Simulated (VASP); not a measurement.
The system is LiRh.

```xyz
2
Lattice="2.6523 0.0000 0.0000 -1.3262 2.2970 0.0000 0.0000 0.0000 4.3266" Properties=species:S:1:pos:R:3 pbc="T T T"
Rh    1.3262    0.7657    0.0000
Li    0.0000    0.0000    2.1633
```

The cell comes from a database or a generator and needn't be the stable form of this composition.

```yaml
Program: VASP 6.6.1
Task: relaxation of cell and atoms
Functional: LDA
Potentials_or_basis: VASP PAW LDA potentials, release 64 (Rh_pv, Li_sv)
Cutoff: 600 eV
k_mesh: 11 × 11 × 6
Occupations: fermi-dirac, width 0.05 eV
Spin: no spin polarisation
```

At the start: pressure -6.6 GPa; volume 13.18 Å³/atom.

**Question.** Where does the relaxation end?

**Answer.** Over 9 steps the energy falls by 14.7 meV/atom and the volume is 12.50 Å³/atom (-5.1 %); space group P-6m2 (No. 187, to 0.05 Å).

Step by step:
| step | energy change (eV) | largest force (eV/Å) | pressure (GPa) | volume (Å³) |
| --- | --- | --- | --- | --- |
| 1 | 0.0000 | 0.0000 | -6.61 | 26.36 |
| 2 | -0.0141 | 0.0000 | 5.13 | 24.34 |
| 3 | -0.0285 | 0.0000 | -0.26 | 25.14 |
| 4 | -0.0285 | 0.0000 | -0.11 | 25.12 |
| 5 | -0.0293 | 0.0000 | 0.05 | 25.03 |
| 6 | -0.0294 | 0.0000 | 0.11 | 24.99 |
| 7 | -0.0294 | 0.0000 | 0.13 | 24.99 |
| 8 | -0.0294 | 0.0000 | -0.10 | 25.03 |
| 9 | -0.0294 | 0.0000 | 0.02 | 25.01 |

Final structure:
```
Rh Li
1.0
     2.60567    0.00000    0.00000
    -1.30284    2.25658    0.00000
     0.00000    0.00000    4.25336
Rh Li
1 1
Cartesian
  1.3028 0.7522 0.0000
  0.0000 0.0000 2.1267
```

Caveat: the cutoff is under 1.25 times the usual one of these potentials, so pressure, stress and relaxed cells hold a basis-set (Pulay) error.

Run time: the LDA cell relaxation behind this (2 atoms in its input) took 3 min of wall time on one MPI rank of Intel Xeon Platinum 8375C (Ice Lake). The command was `mpirun -np 1 vasp_std > vasp.out`. The host was shared, so the time is rough.
